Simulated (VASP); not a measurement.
# PIr2 (Fm-3m) in VASP: single point with PBEsol

Aim: the single point of PIr2 with PBEsol.

Program: VASP 6.6.1. These are calculated values, not measurements. Logs are shortened: lines on timing, memory, paths and dates and some standing lists are left out, and cuts for length are marked.

**1. The crystal as given**

Symmetry: Fm-3m, No. 225, cubic system. Conventional cell: a = 5.535 Å, b = 5.535 Å, c = 5.535 Å, α = 90.00°, β = 90.00°, γ = 90.00°. P (site symmetry m-3m) is surrounded by 8 Ir at 2.40 Å. Ir (site symmetry -43m) is surrounded by 4 P at 2.40 Å.

**2. Single point, PBEsol**

The input, INCAR:

```
  ALGO = Normal
  EDIFF = 1E-7
  ENCUT = 520
  GGA = PS
  ISIF = 2
  ISMEAR = 0
  LASPH = T
  LCHARG = T
  LELF = T
  LREAL = F
  LVHAR = T
  LWAVE = F
  NBANDS = 18
  NELM = 100
  PREC = Accurate
  SIGMA = 0.1
```

The input, KPOINTS:

```
k-points
0
Gamma
  6 6 6
```

The input, POSCAR:

```
PIr2
1.0
    0.0000000000      2.7675000000      2.7675000000
    2.7675000000      0.0000000000      2.7675000000
    2.7675000000      2.7675000000      0.0000000000
P Ir
1 2
Direct
    0.0000000000      0.0000000000      0.0000000000
    0.2500000000      0.2500000000      0.2500000000
    0.7500000000      0.7500000000      0.7500000000
```

Potentials or basis: VASP PAW PBE potentials, release 64 (P, Ir).

Command:

```sh
$ cat potpaw_PBE.64/P/POTCAR potpaw_PBE.64/Ir/POTCAR > POTCAR
$ mpirun -np 1 vasp_std > vasp.out
```

OUTCAR:

```text
EDIFF = 1E-7
   ENCUT = 520
   GGA = PS
   ISIF = 2
   ISMEAR = 0
   LASPH = T
   LREAL = F
   NELM = 100
   PREC = Accurate

 ion  position               nearest neighbor table
   1  0.000  0.000  0.000-   3 2.40   3 2.40   3 2.40   2 2.40   3 2.40   2 2.40   2 2.40   2 2.40

   2  0.250  0.250  0.250-   1 2.40   1 2.40   1 2.40   1 2.40   3 2.77   3 2.77   3 2.77   3 2.77
                             3 2.77   3 2.77
   3  0.750  0.750  0.750-   1 2.40   1 2.40   1 2.40   1 2.40   2 2.77   2 2.77   2 2.77   2 2.77
                             2 2.77   2 2.77

  LATTYP: Found a face centered cubic cell.
 ALAT       =     5.5350000000

  Lattice vectors:

 A1 = (   0.0000000000,   2.7675000000,   2.7675000000)
 A2 = (   2.7675000000,   0.0000000000,   2.7675000000)
 A3 = (   2.7675000000,   2.7675000000,   0.0000000000)

Analysis of symmetry for initial positions (statically):
=====================================================================
 Subroutine PRICEL returns:
 Original cell was already a primitive cell.

 Routine SETGRP: Setting up the symmetry group for a
 face centered cubic supercell.

 Subroutine GETGRP returns: Found 48 space group operations
 (whereof 48 operations were pure point group operations)
 out of a pool of 48 trial point group operations.

The static configuration has the point symmetry O_h .

Analysis of symmetry for dynamics (positions and initial velocities):
=====================================================================
 Subroutine PRICEL returns:
 Original cell was already a primitive cell.

 Routine SETGRP: Setting up the symmetry group for a
 face centered cubic supercell.

 Subroutine GETGRP returns: Found 48 space group operations
 (whereof 48 operations were pure point group operations)
 out of a pool of 48 trial point group operations.

The dynamic configuration has the point symmetry O_h .

 Subroutine INISYM returns: Found 48 space group operations
 (whereof 48 operations are pure point group operations),
 and found     1 'primitive' translations

----------------------------------------------------------------------------------------

                                     Primitive cell

[... 79 lines left out ...]
   LSORBIT =      F    spin-orbit coupling
   LASPH  =      T    aspherical Exc in radial PAW
   ENCUT  =  520.0 eV  38.22 Ry    6.18 a.u.   7.28  7.28  7.28*2*pi/ulx,y,z
   NELM   =    100;   NELMIN=  2; NELMDL= -5     # of ELM steps
   EDIFF  = 0.1E-06   stopping-criterion for ELM
   LREAL  =      F    real-space projection
   EDIFFG = 0.1E-05   stopping-criterion for IOM
   NSW    =      0    number of steps for IOM
   IBRION =     -1    ionic relax: 0-MD 1-quasi-New 2-CG
   NFREE  =      0    steps in history (QN), initial steepest desc. (CG)
   ISIF   =      2    stress and relaxation
   ISYM   =      2    0-nonsym 1-usesym 2-fastsym
   POTIM  = 0.5000    time-step for ionic-motion
   TEBEG  =    0.0;   TEEND  =   0.0 temperature during run
   PSTRESS=    0.0 pullay stress
   NELECT =      23.0000    total number of electrons
   NUPDOWN=      -1.0000    fix difference up-down
   EMIN   =  10.00;   EMAX   =-10.00  energy-range for DOS
   EFERMI =   0.00;   METHOD = LEGACY
   ISMEAR =     0;   SIGMA  =   0.10  broadening in eV -4-tet -1-fermi 0-gaus
   EFERMI_NEDOS =   21; number of points for ismear=-14 and -15
   IALGO  =     38    algorithm
   IMIX   =      4    mixing-type and parameters
     AMIX     =   0.40;   BMIX     =  1.00
     AMIX_MAG =   1.60;   BMIX_MAG =  1.00
  volume/ion in A,a.u.               =      14.13        95.36
  Fermi-wavevector in a.u.,A,eV,Ry     =   1.335221  2.523202 24.256672  1.782815
  Thomas-Fermi vector in A             =   2.463942
   LORBIT       =      0    0 simple, 1 ext, 2 COOP (PROOUT), +10 PAW based schemes
   GGA     = PS    functional components
   LHFCALC =     F    Hartree Fock is set to
   AEXX    =    0.0000 exact exchange contribution
   IVDW    =     0    specifies the selected vdW correction
   LEPSILON=     F    determine dielectric tensor
   LRPA    =     F    only Hartree local field effects (RPA)
 non-spin polarized calculation
 Gauss-broadening in eV      SIGMA  =   0.10
  energy-cutoff  :      520.00
  volume of cell :       42.39
 maximum number of plane-waves:      1158
 NGX is ok and might be reduce to    30
   NGX = 15   NGY = 15   NGZ = 15

 number of electron      23.0000001 magnetization

 Free energy of the ion-electron system (eV)
  ---------------------------------------------------
  ext. energy  EPLUGINS =         0.00000000
  ---------------------------------------------------
  free energy    TOTEN  =       -26.69236755 eV

  energy without entropy =      -26.68237666  energy(sigma->0) =      -26.68737211

 E-fermi :   9.9685     XC(G=0): -13.0873

 val. band max:        9.9079031414   @ k =   0.3333   0.1667   0.0000
 cond. band min:      10.0013563461   @ k =   0.5000   0.3333   0.1667
 fundamental gap:      0.0934532047
 Fermi energy:         9.9685094942

 k-point     1 :       0.0000    0.0000    0.0000
  band No.  band energies     occupation
      1      -4.6934      2.00000
      2       2.2141      2.00000
      3       2.2141      2.00000
      4       2.2141      2.00000
      5       3.8641      2.00000
      6       3.8641      2.00000
[... 313 lines left out ...]
      5       5.1676      2.00000
      6       5.4904      2.00000
[... 10 lines left out ...]
     17      18.3701      0.00000
     18      18.5997      0.00000

------------------------ aborting loop because EDIFF is reached ----------------------------------------

  FORCE on cell =-STRESS in cart. coord.  units (eV):
  Direction    XX          YY          ZZ          XY          YZ          ZX
  --------------------------------------------------------------------------------------
  -------------------------------------------------------------------------------------
  Total        0.2933170      0.2933170      0.2933170     -0.0000000     -0.0000000     -0.0000000
  in kB       11.0854911     11.0854911     11.0854911     -0.0000000     -0.0000000     -0.0000000
  external PRESSURE =      11.0854911 kB  Pullay stress =       0.0000000 kB

 VOLUME and BASIS-vectors are now :
 -----------------------------------------------------------------------------
  energy-cutoff  :      520.00
  volume of cell :       42.39
      direct lattice vectors                 reciprocal lattice vectors
     0.000000000  2.767500000  2.767500000    -0.180668473  0.180668473  0.180668473
     2.767500000  0.000000000  2.767500000     0.180668473 -0.180668473  0.180668473
     2.767500000  2.767500000  0.000000000     0.180668473  0.180668473 -0.180668473

 POSITION                                       TOTAL-FORCE (eV/Angst)
 -----------------------------------------------------------------------------------
      0.00000      0.00000      0.00000        -0.000000      0.000000     -0.000000
      1.38375      1.38375      1.38375        -0.000000     -0.000000     -0.000000
      4.15125      4.15125      4.15125         0.000000      0.000000      0.000000
 -----------------------------------------------------------------------------------
    total drift:                               -0.000000      0.000000      0.000000

  FREE ENERGIE OF THE ION-ELECTRON SYSTEM (eV)
  ---------------------------------------------------
  free  energy   TOTEN  =       -26.6923675517 eV

  energy  without entropy=      -26.6823766590  energy(sigma->0) =      -26.68737211
```

OSZICAR:

```text
N       E                     dE             d eps       ncg     rms          rms(c)
DAV:   1     0.182559221101E+03    0.18256E+03   -0.10311E+04   576   0.119E+03
DAV:   2    -0.180635591814E+02   -0.20062E+03   -0.19004E+03   576   0.336E+02
DAV:   3    -0.276574328124E+02   -0.95939E+01   -0.93465E+01   738   0.776E+01
DAV:   4    -0.278422289938E+02   -0.18480E+00   -0.18371E+00   694   0.104E+01
DAV:   5    -0.278461282844E+02   -0.38993E-02   -0.38986E-02   728   0.150E+00    0.251E+01
DAV:   6    -0.268138809601E+02    0.10322E+01   -0.26938E+00   764   0.186E+01    0.948E+00
DAV:   7    -0.267221973104E+02    0.91684E-01   -0.10174E-01   620   0.265E+00    0.494E+00
DAV:   8    -0.266931843099E+02    0.29013E-01   -0.38818E-02   608   0.107E+00    0.707E-01
DAV:   9    -0.266924532387E+02    0.73107E-03   -0.27646E-03   622   0.403E-01    0.407E-01
DAV:  10    -0.266923810240E+02    0.72215E-04   -0.52070E-04   744   0.225E-01    0.564E-02
DAV:  11    -0.266923692954E+02    0.11729E-04   -0.39436E-05   708   0.639E-02    0.299E-02
DAV:  12    -0.266923678545E+02    0.14409E-05   -0.35879E-06   710   0.123E-02    0.554E-03
DAV:  13    -0.266923675922E+02    0.26226E-06   -0.47278E-07   670   0.453E-03    0.100E-03
DAV:  14    -0.266923675517E+02    0.40540E-07   -0.10316E-08   304   0.959E-04
   1 F= -.26692368E+02 E0= -.26687372E+02  d E =-.999089E-02
```

stdout:

```text
POSCAR found type information on POSCAR P Ir
 POSCAR found :  2 types and       3 ions
 scaLAPACK will be used
 -----------------------------------------------------------------------------
|                                                                             |
|                                                                             |
|     You enforced a specific xc type in the INCAR file but a different       |
|     I HOPE YOU KNOW WHAT YOU ARE DOING!                                     |
|                                                                             |
 -----------------------------------------------------------------------------

 LDA part: xc-table for (Slater+PW92), standard interpolation
 POSCAR, INCAR and KPOINTS ok, starting setup
 FFT: planning ... GRIDC
 FFT: planning ... GRID_SOFT
 FFT: planning ... GRID
 WAVECAR not read
 entering main loop
```

Run time: 10 s. Hardware: 1 thread of Intel Xeon Platinum 8488C (Sapphire Rapids), shared host; peak memory 0.17 GiB.

Results:

```yaml
Free_energy: -26.6924 eV
Pressure: 1.1 GPa
Band_gap_on_the_k_mesh: none (metal or under the smearing width)
```

Caveat: the PAW data sets were made with another functional, which shifts forces and pressure a little. Spin-orbit coupling is left out, which matters for the levels of Ir.
